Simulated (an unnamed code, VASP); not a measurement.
# BaF2 (Frankdicksonite) in two plane-wave programs

Aim: how closely do two programs agree when they are given the same cell, functional and k mesh? The cell comes out of the VASP series on this material, whose earlier steps may have relaxed, scaled or displaced it; both programs get it as it stands.

Main program and level: unnamed code; plane waves, with VASP 6.6.1 beside it; relaxation of cell and atoms at LDA and relaxation of cell and atoms at r2SCAN with rVV10.

## (1) Starting point

The structure is cubic, space group Fm-3m (No. 225). Conventional cell: a = 6.090 Å, b = 6.090 Å, c = 6.090 Å, α = 90.00°, β = 90.00°, γ = 90.00°. Nearest to Ba lie 8 F at 2.64 Å. F has 4 Ba at 2.64 Å nearest. Farther neighbours and most contacts between anions are not listed.

## (2) the unnamed code: relaxation of cell and atoms, LDA

The unnamed code runs on its default PAW (the set named soft_2) files.

The relaxed volume is the usual yardstick between codes: its relative difference is about their pressure difference at one cell divided by the bulk modulus.

Contents of input.yaml:

```yaml
crystal:
  lattice:
    - [0.0, 3.0448410775, 3.0448410775]
    - [3.0448410775, 0.0, 3.0448410775]
    - [3.0448410775, 3.0448410775, 0.0]
  atoms:
    - { symbol: Ba, position: [0.0, 0.0, 0.0] }
    - { symbol: F, position: [0.75, 0.75, 0.75] }
    - { symbol: F, position: [0.25, 0.25, 0.25] }
hamiltonian:
  xc: lda
  pseudopotentials: { kind: paw }
kpoints:
  mp_grid: { grid: [6, 6, 6] }
scf:
  occupations: { method: gaussian, width: 0.03 }
relax:
  f_tol: 0.01
  max_steps: 60
  cell: { stress_tol: 0.05 }
output:
  forces: true
  stress: true
  write_density: true
  write_potential: true
  elf: true
  volumetric_format: npy
```

Launch:

```bash
$ dft run input.yaml --threads 4 --pin off --max-ram 9216MiB --backend cpu --events-out ev --progress --plain --runs-dir out
```

Numbers of over 12 decimals in the logs are rounded to 6 here.

Log:

```text
Engine: dft, aarch64-unknown-linux-gnu
Pseudopotentials: kind: paw
Pseudopotential: Ba, paw, valence charge 10, recommended cutoff 420 eV (normal), Ba.paw
Pseudopotential: F, paw, valence charge 7, recommended cutoff 420 eV (normal), F.paw
Functional definition: SPW92
  exchange = slater_x
  correlation = pw_c
Crystal: 3 atoms, lattice volume = 56.458 Å³
Basis set: ecut = 420 eV, 1067 PW (Γ)
Bands: 16, of which v1, the nominal top of the filled ones, is band 12 counted from 1 (11 counted from 0)
Symmetry: 48 space group operations
Space group: Fm-3m (ITA 225), of the structure as read, at distance tolerance 3.8e-5 Å
k-points: 16 of 216
Non-local potential: Ba, projectors of the file, l = 0: 3, l = 1: 2, l = 2: 2, l = 3: 2
Non-local potential: F, projectors of the file, l = 0: 2, l = 1: 2, l = 2: 1
PAW form: soft (Blöchl's): semilocal exchange-correlation on the pseudo side does not see the compensation charge
PAW frozen core: Ba, regenerated for the run's functional, and the local potential with it (the file was generated under x = pbe(κ = 0.804, μ = 0.219515), c = pbe(β = 0.066725))
PAW frozen core: F, regenerated for the run's functional, and the local potential with it (the file was generated under x = pbe(κ = 0.804, μ = 0.219515), c = pbe(β = 0.066725))
PAW one-centre angular grid: Ba, 194 points (default); XC on 64 Gauss nodes
PAW one-centre angular grid: F, 110 points (default); XC on 64 Gauss nodes
Initial density: superposition of atomic densities (neutral atoms: chi_scale 0, normalization atom), corrected by the library's trained network
Initial wavefunctions: pseudopotential atomic-orbital guess
Functional: x = slater, c = lda
SCF iter   1: F=—  HF=-7373.376432 eV  |F-HF|=—  |Δ(HF+E_count)|=         —  Δρ=1.66e-2  dr2=1.16e-1  ethr=1.77e-3  ⟨swp⟩=7.6  Hψ=1793  notcnv=0
preconditioner: auto → none  [insulator: Δε(μ)=6.438 eV  Ē_g=16.581 eV  σ=0.030 eV  W_gap=1.00  n_scr=14 (ndim 8)  ℏωp=24.2 eV  f_vac=0.129  D(μ)=0.00/eV (n_scr^D=0)  ε∞_Penn≈3.1]
SCF iter   2: F=—  HF=-7373.355434 eV  |F-HF|=—  |Δ(HF+E_count)|=   2.10e-2  Δρ=1.12e-2  dr2=3.89e-2  ethr=4.84e-4  ⟨swp⟩=2.9  Hψ=642  notcnv=0
SCF iter   3: F=—  HF=-7373.343847 eV  |F-HF|=—  |Δ(HF+E_count)|=   1.16e-2  Δρ=1.45e-3  dr2=5.55e-4  ethr=1.62e-4  ⟨swp⟩=2.5  Hψ=450  notcnv=0
SCF iter   4: F=—  HF=-7373.343695 eV  |F-HF|=—  |Δ(HF+E_count)|=   1.52e-4  Δρ=1.56e-4  dr2=6.12e-6  ethr=2.31e-6  ⟨swp⟩=2.0  Hψ=535  notcnv=0
SCF iter   5: F=—  HF=-7373.343693 eV  |F-HF|=—  |Δ(HF+E_count)|=   2.48e-6  Δρ=1.07e-5  dr2=5.53e-8  ethr=2.55e-8  ⟨swp⟩=2.1  Hψ=431  notcnv=0
SCF iter   6: F=-7373.343693 eV  HF=-7373.343693 eV  |F-HF|=1.02e-9  |Δ(HF+E_count)|=   2.08e-8  Δρ=2.68e-6  dr2=2.17e-9  ethr=2.30e-10  ⟨swp⟩=5.9  Hψ=1599  notcnv=0
SCF 1 converged in 6 iterations: F = -7373.343693 eV  dr2 = 2.17e-9
  greatest PAW one-centre occupation: 0.956 electrons in one spin orbital (limit 2), on the Ba atom at site 0 (counted from 0), in its partial waves of l = 0
relax step   1: F+E_penalty+E_count = -7373.34369260 eV  Δ(F+E_penalty+E_count) = +0.000e0 eV  max|allowed force component| = 2.005e-17 eV/Å  Δτ_max = 0.0000 Å  P = -1.526 GPa  Ω = 56.458 Å³  (6 SCF iters, dr2 threshold 1.00e-7 eV, accepted)
[...]
relax step   2: F+E_penalty+E_count = -7373.34983192 eV  Δ(F+E_penalty+E_count) = -6.139e-3 eV  max|allowed force component| = 7.209e-17 eV/Å  Δτ_max = 0.0000 Å  P = +2.129 GPa  Ω = 53.888 Å³  energy of the carried Pulay correction = +9.873e-3 eV  (5 SCF iters, dr2 threshold 3.00e-7 eV, rejected (line search))
[...]
relax step   3: F+E_penalty+E_count = -7373.35339902 eV  Δ(F+E_penalty+E_count) = -9.706e-3 eV  max|allowed force component| = 6.515e-17 eV/Å  Δτ_max = 0.0000 Å  P = -0.059 GPa  Ω = 55.356 Å³  energy of the carried Pulay correction = +4.178e-3 eV  (7 SCF iters, accepted)
[...]
relax step   4: F+E_penalty+E_count = -7373.35357167 eV  Δ(F+E_penalty+E_count) = -1.727e-4 eV  max|allowed force component| = 6.862e-17 eV/Å  Δτ_max = 0.0000 Å  P = +0.002 GPa  Ω = 55.313 Å³  energy of the carried Pulay correction = +4.343e-3 eV  (4 SCF iters, dr2 threshold 8.57e-9 eV, accepted)
[...]
relax step   5: F+E_penalty+E_count = -7373.34995753 eV  Δ(F+E_penalty+E_count) = +3.614e-3 eV  max|allowed force component| = 7.787e-17 eV/Å  Δτ_max = 0.0000 Å  P = -0.134 GPa  Ω = 55.313 Å³  stress off target by 1.34e-1 GPa  SCF on the basis re-selected at this cell (its energy is not comparable with the rows above)  (6 SCF iters)
[...]
relax step   6: F+E_penalty+E_count = -7373.35034982 eV  Δ(F+E_penalty+E_count) = -3.923e-4 eV  max|allowed force component| = 7.556e-17 eV/Å  Δτ_max = 0.0000 Å  P = -0.006 GPa  Ω = 55.219 Å³  energy of the carried Pulay correction = +3.514e-4 eV  (4 SCF iters, dr2 threshold 4.47e-8 eV, accepted)
[...]
relax step   7: F+E_penalty+E_count = -7373.35000961 eV  Δ(F+E_penalty+E_count) = +3.402e-4 eV  max|allowed force component| = 5.860e-17 eV/Å  Δτ_max = 0.0000 Å  P = -0.012 GPa  Ω = 55.219 Å³  stress off target by 1.21e-2 GPa  SCF on the basis re-selected at this cell (its energy is not comparable with the rows above)  (5 SCF iters)
basis re-selected at this cell: Δ(F+E_penalty+E_count) = +3.402e-4 eV, ΔP = -0.006 GPa vs the last step (what re-selecting the basis moved, of the pressure what is left beyond the Pulay correction that the steps carried, after the strain that the cell walked since its last selection, with what the two solves' SCF thresholds leave and, on support functions, any second-order correction that the steps lacked; it is no m [...]
SCF converged after 5 iterations
Free energy (F): -7373.350010 eV
Harris-Foulkes:  -7373.350010 eV  (|F-HF|=9.09e-13)
Internal energy: -7373.350010 eV  (E = F + TS)
E sigma→0 (E₀):  -7373.350010 eV
Fermi energy:    6.820626 eV
--- Per-component energies (eV) ---
  E_band       = -91.524109
  E_kinetic    = 582.236097
  E_local      = -1495.858601  (includes V_loc(G=0)·N_el)
  E_nonlocal   = 211.545051
  E_hartree    = 561.958764
  E_xc         = -325.213842
  E_vxc        = -340.786681  (∫ρ·V_xc dr)
  E_paw        = -5432.625114  (= ΣΔE_a)
  E_vpaw       = -172.581582  (= ΣTr[D̂ρ^β])
  E_aug_tail   = 0.004041  (compensation charges beyond the density's cutoff)
  E_ewald      = -1475.905426
  E_core_change = 0.509019  (= ΣΔE_core)
  E_smearing   = -0.000000  (= −TS)
  E_closure    = -0.000000  (closes the sum)
  Σ components = -7373.350010   (vs F -7373.350010, Δ=0.00e0)
--- Forces (eV/Å), atoms counted from 1 ---
  atom   1  Ba     0.00000000    -0.00000000    -0.00000000
  atom   2  F      0.00000000    -0.00000000    -0.00000000
  atom   3  F      0.00000000     0.00000000     0.00000000
  max |Σ_I F_I| component: 6.94e-18 eV/Å
--- Stress (GPa, compression-positive) ---
       -0.012137       0.000000      -0.000000
        0.000000      -0.012137       0.000000
       -0.000000       0.000000      -0.012137
  P = ⅓ Tr σ = -0.0121 GPa (-0.121 kbar)
--- Band table (eV; the first three rows and the last of 16) ---
  k-point 0: bands = [... 8 lower, 1.6638, 3.2925, 3.2925, 3.2925, 10.2231, 12.9032, 12.9032, 15.4734]
  k-point 1: bands = [... 8 lower, 2.0127, 3.0934, 3.2658, 3.2658, 10.8602, 12.8720, 12.8720, 15.0902]
  k-point 2: bands = [... 8 lower, 2.6681, 2.8267, 3.2506, 3.2506, 11.9776, 12.8729, 12.8729, 14.0881]
  k-point 15: bands = [... 8 lower, 3.0063, 3.0151, 3.1226, 3.1398, 10.8213, 13.2442, 13.8106, 14.4750]
--- Relaxed structure (5 steps of the walk, 4 accepted, 2 SCFs on fresh bases) ---
  F+E_penalty+E_count = -7373.35000961 eV   max|allowed force component| = 5.860e-17 eV/Å   (the final SCF, on the basis selected at the relaxed cell)
  cell:  # Å, volume = 55.2191 Å³
    - [0, 3.022408, 3.022408]
    - [3.022408, 0, 3.022408]
    - [3.022408, 3.022408, 0]
  atoms:
    - { symbol: Ba, position: [0, 0, 0] }
    - { symbol: F, position: [0.750000, 0.750000, 0.750000] }
    - { symbol: F, position: [0.25, 0.25, 0.25] }
```

It took 1.9 s on 4 threads of Arm Neoverse V2, shared host; peak memory 0.43 GiB; 6 s of CPU time.

## (3) VASP: relaxation of cell and atoms, LDA

The same cell, functional (in two slightly different forms), mesh and smearing now go to VASP, with its own data sets and cutoff.

Lines of VASP's logs that name or quote its potential files are left out.

Contents of INCAR:

```
SYSTEM = BaF2
PREC = Accurate
ENCUT = 520
EDIFF = 1E-06
NELM = 100
ISMEAR = 0
SIGMA = 0.03
LREAL = .FALSE.
ALGO = Normal
GGA = CA
NBANDS = 18
LORBIT = 11
LWAVE = .FALSE.
LCHARG = .FALSE.
KPAR = 4
IBRION = 2
NSW = 50
ISIF = 3
EDIFFG = -0.006
```

Contents of POSCAR:

```
BaF2
1.0
    0.0000000000      3.0448410775      3.0448410775
    3.0448410775      0.0000000000      3.0448410775
    3.0448410775      3.0448410775      0.0000000000
Ba F
1 2
Direct
    0.0000000000      0.0000000000      0.0000000000
    0.7500000000      0.7500000000      0.7500000000
    0.2500000000      0.2500000000      0.2500000000
```

Contents of KPOINTS:

```
Automatic mesh
0
Gamma
6 6 6
0 0 0
```

The projector-augmented-wave data sets are Ba_sv and F (LDA family, release 64).

Launch:

```bash
$ mpirun -np 4 vasp_std
```

Log:

```text
[banner, memory and clock lines left out]
running    4 mpi-ranks, on    1 nodes
 distrk:  each k-point on    1 cores,    4 groups
 distr:  one band on    1 cores,    1 groups

 POSCAR found type information on POSCAR BaF
 POSCAR found :  2 types and       3 ions
 LDA part: xc-table for (Slater(with rela. corr.)+CA(PZ))
 , standard interpolation
 POSCAR, INCAR and KPOINTS ok, starting setup
 FFT: planning ... GRIDC
 FFT: planning ... GRID_SOFT
 FFT: planning ... GRID
 WAVECAR not read
 entering main loop
       N       E                     dE             d eps       ncg     rms          rms(c)
DAV:   1     0.146382253434E+03    0.14638E+03   -0.13214E+04   576   0.126E+03
DAV:   2    -0.133061965049E+02   -0.15969E+03   -0.15590E+03   698   0.276E+02
DAV:   3    -0.202212075186E+02   -0.69150E+01   -0.68883E+01   734   0.582E+01
DAV:   4    -0.203368546439E+02   -0.11565E+00   -0.11558E+00   726   0.681E+00
DAV:   5    -0.203408592062E+02   -0.40046E-02   -0.40040E-02   770   0.847E-01    0.861E+00
DAV:   6    -0.187050169809E+02    0.16358E+01   -0.72963E+00   600   0.218E+01    0.474E+00
DAV:   7    -0.186559425624E+02    0.49074E-01   -0.31357E-01   624   0.424E+00    0.237E+00
DAV:   8    -0.186243026232E+02    0.31640E-01   -0.51778E-02   680   0.224E+00    0.311E-01
DAV:   9    -0.186251101406E+02   -0.80752E-03   -0.93275E-03   748   0.608E-01    0.120E-01
DAV:  10    -0.186259601824E+02   -0.85004E-03   -0.15483E-03   596   0.286E-01    0.494E-02
DAV:  11    -0.186259126731E+02    0.47509E-04   -0.28877E-04   654   0.126E-01    0.187E-02
DAV:  12    -0.186259189864E+02   -0.63133E-05   -0.47230E-05   640   0.476E-02    0.118E-02
DAV:  13    -0.186259152471E+02    0.37393E-05   -0.16149E-05   664   0.275E-02    0.178E-03
DAV:  14    -0.186259152566E+02   -0.94547E-08   -0.32143E-07   364   0.480E-03
   1 F= -.18625915E+02 E0= -.18625915E+02  d E =-.186259E+02
 curvature:   0.00 expect dE= 0.000E+00 dE for cont linesearch  0.000E+00
 trial: gam= 0.00000 g(F)=  0.440E-49 g(S)=  0.849E-07 ort = 0.000E+00 (trialstep = 0.100E+01)
 search vector abs. value=  0.850E-07
 reached required accuracy - stopping structural energy minimisation
```

OUTCAR, selected parts (step 3):

```text
ion  position               nearest neighbor table
   1  0.000  0.000  0.000-   2 2.64   2 2.64   2 2.64   2 2.64   3 2.64   3 2.64   3 2.64   3 2.64

  LATTYP: Found a face centered cubic cell.
 ALAT       =     6.0896821550

 Subroutine GETGRP returns: Found 48 space group operations
 (whereof 48 operations were pure point group operations)

The static configuration has the point symmetry O_h .

 Found     16 irreducible k-points:

   k-points           NKPTS =     16   k-points in BZ     NKDIM =     16   number of bands    NBANDS=     18

   dimension x,y,z NGX =    32 NGY =   32 NGZ =   32
   dimension x,y,z NGXF=    64 NGYF=   64 NGZF=   64

   ENCUT  =  520.0 eV  38.22 Ry    6.18 a.u.   8.01  8.01  8.01*2*pi/ulx,y,z

   NELECT =      24.0000    total number of electrons

 k-points in reciprocal lattice and weights: Automatic mesh
   0.00000000  0.00000000  0.00000000       0.005
   0.16666667  0.00000000  0.00000000       0.037
   0.33333333  0.00000000  0.00000000       0.037
   0.50000000  0.00000000  0.00000000       0.019
   0.16666667  0.16666667  0.00000000       0.028
   0.33333333  0.16666667  0.00000000       0.111
   0.50000000  0.16666667  0.00000000       0.111
  -0.33333333  0.16666667  0.00000000       0.111
  -0.16666667  0.16666667  0.00000000       0.056
[...]
-0.33333333  0.33333333  0.16666667       0.111
  -0.33333333  0.50000000  0.16666667       0.056

 average (electrostatic) potential at core
       1 -35.9541       2 -77.3582       3 -77.3582

 E-fermi :  -2.1042

 k-point     1 :       0.0000    0.0000    0.0000
  band No.  band energies     occupation
    ...
      8      -3.9598      2.00000
      9      -3.9598      2.00000
     10      -2.3451      2.00000
     11      -2.3451      2.00000
     12      -2.3451      2.00000
     13       4.3807      0.00000
     14       7.0294      0.00000
     15       7.0294      0.00000
     16       9.5230      0.00000
     17       9.5230      0.00000
    ...

 k-point     2 :       0.1667    0.0000    0.0000
  band No.  band energies     occupation
    ...
      8      -3.8299      2.00000
      9      -3.6227      2.00000
     10      -2.5501      2.00000
     11      -2.3790      2.00000
     12      -2.3790      2.00000
     13       5.0111      0.00000
     14       7.0139      0.00000
     15       7.0139      0.00000
     16       9.1831      0.00000
     17       9.5464      0.00000
    ...

 k-point     3 :       0.3333    0.0000    0.0000
  band No.  band energies     occupation
    ...
      8      -3.6023      2.00000
      9      -2.9746      2.00000
     10      -2.8375      2.00000
     11      -2.4085      2.00000
     12      -2.4085      2.00000
     13       6.1637      0.00000
     14       7.0159      0.00000
     15       7.0159      0.00000
     16       8.3670      0.00000
     17       9.6390      0.00000
    ...

  Total        0.0013262      0.0013262      0.0013262      0.0000000      0.0000000      0.0000000
  in kB        0.0376367      0.0376367      0.0376367      0.0000000      0.0000000      0.0000000
  external PRESSURE =       0.0376367 kB  Pullay stress =       0.0000000 kB

  energy-cutoff  :      520.00
  volume of cell :       56.46
      direct lattice vectors                 reciprocal lattice vectors
     0.000000000  3.044841078  3.044841078    -0.164212183  0.164212183  0.164212183
     3.044841078  0.000000000  3.044841078     0.164212183 -0.164212183  0.164212183
     3.044841078  3.044841078  0.000000000     0.164212183  0.164212183 -0.164212183

 POSITION                                       TOTAL-FORCE (eV/Angst)
 -----------------------------------------------------------------------------------
      0.00000      0.00000      0.00000         0.000000      0.000000     -0.000000
      4.56726      4.56726      4.56726        -0.000000     -0.000000     -0.000000
      1.52242      1.52242      1.52242         0.000000      0.000000      0.000000
 -----------------------------------------------------------------------------------
    total drift:                               -0.000000     -0.000000      0.000000

  FREE ENERGIE OF THE ION-ELECTRON SYSTEM (eV)
  ---------------------------------------------------
  free  energy   TOTEN  =       -18.6259152566 eV

  energy  without entropy=      -18.6259152566  energy(sigma->0) =      -18.62591526

 reached required accuracy - stopping structural energy minimisation

 total charge
# of ion       s       p       d       tot
------------------------------------------
    1        1.999   5.639   0.268   7.906
    2        1.727   4.344   0.000   6.071
    3        1.727   4.344   0.000   6.071
--------------------------------------------------
tot          5.454  14.327   0.268  20.049

[... 3 further parts left out ...]
```

Harder data sets than Ba_sv exist (the GW ones), and pressures, volumes and forces can shift noticeably with them.

## (4) Comparison

Known differences besides the PAW data sets themselves: the two LDA forms differ slightly; both relaxations stop at a tolerance, which leaves soft axes loose, and VASP keeps its plane-wave basis; the cutoff is 420 eV in the unnamed code and 520 eV in VASP; the unnamed code makes its cores anew for this functional, VASP keeps those of its LDA data sets; the unnamed code adds a Pulay correction to the stress that steers its cell, VASP none. Total energies have different zeros and are not compared.

Both answers:

| quantity | unnamed code | VASP | difference |
| --- | --- | --- | --- |
| volume (Å³) | 55.22 | 56.46 | -2.19 % |
| edge a after relaxation, in the typed setting (Å) | 4.274 | 4.306 | -0.74 % |

The walks stopped with -0.01 GPa left in the unnamed code and 0.00 GPa in VASP; each walk ends within a tolerance, so the volume difference is uncertain by about these residues over the bulk modulus, most in soft cells.

A further unnamed-code single point at VASP's end cell gives -1.53 GPa where VASP has 0.00 GPa.

(Continued in part 2 of 2.)

[Lines on the potential files, build, host, timing and source positions are cut from VASP's logs without a mark.]

[Logs are printed without paths, hosts, clocks, repeated set-up lines and the standing remarks that a program may print on its own settings, such as how far it seeks lower states.]

[Hosts, paths, dates, database ids (printed as entryN), source tags and the programs' standing remarks are cut or masked in the printed files.]
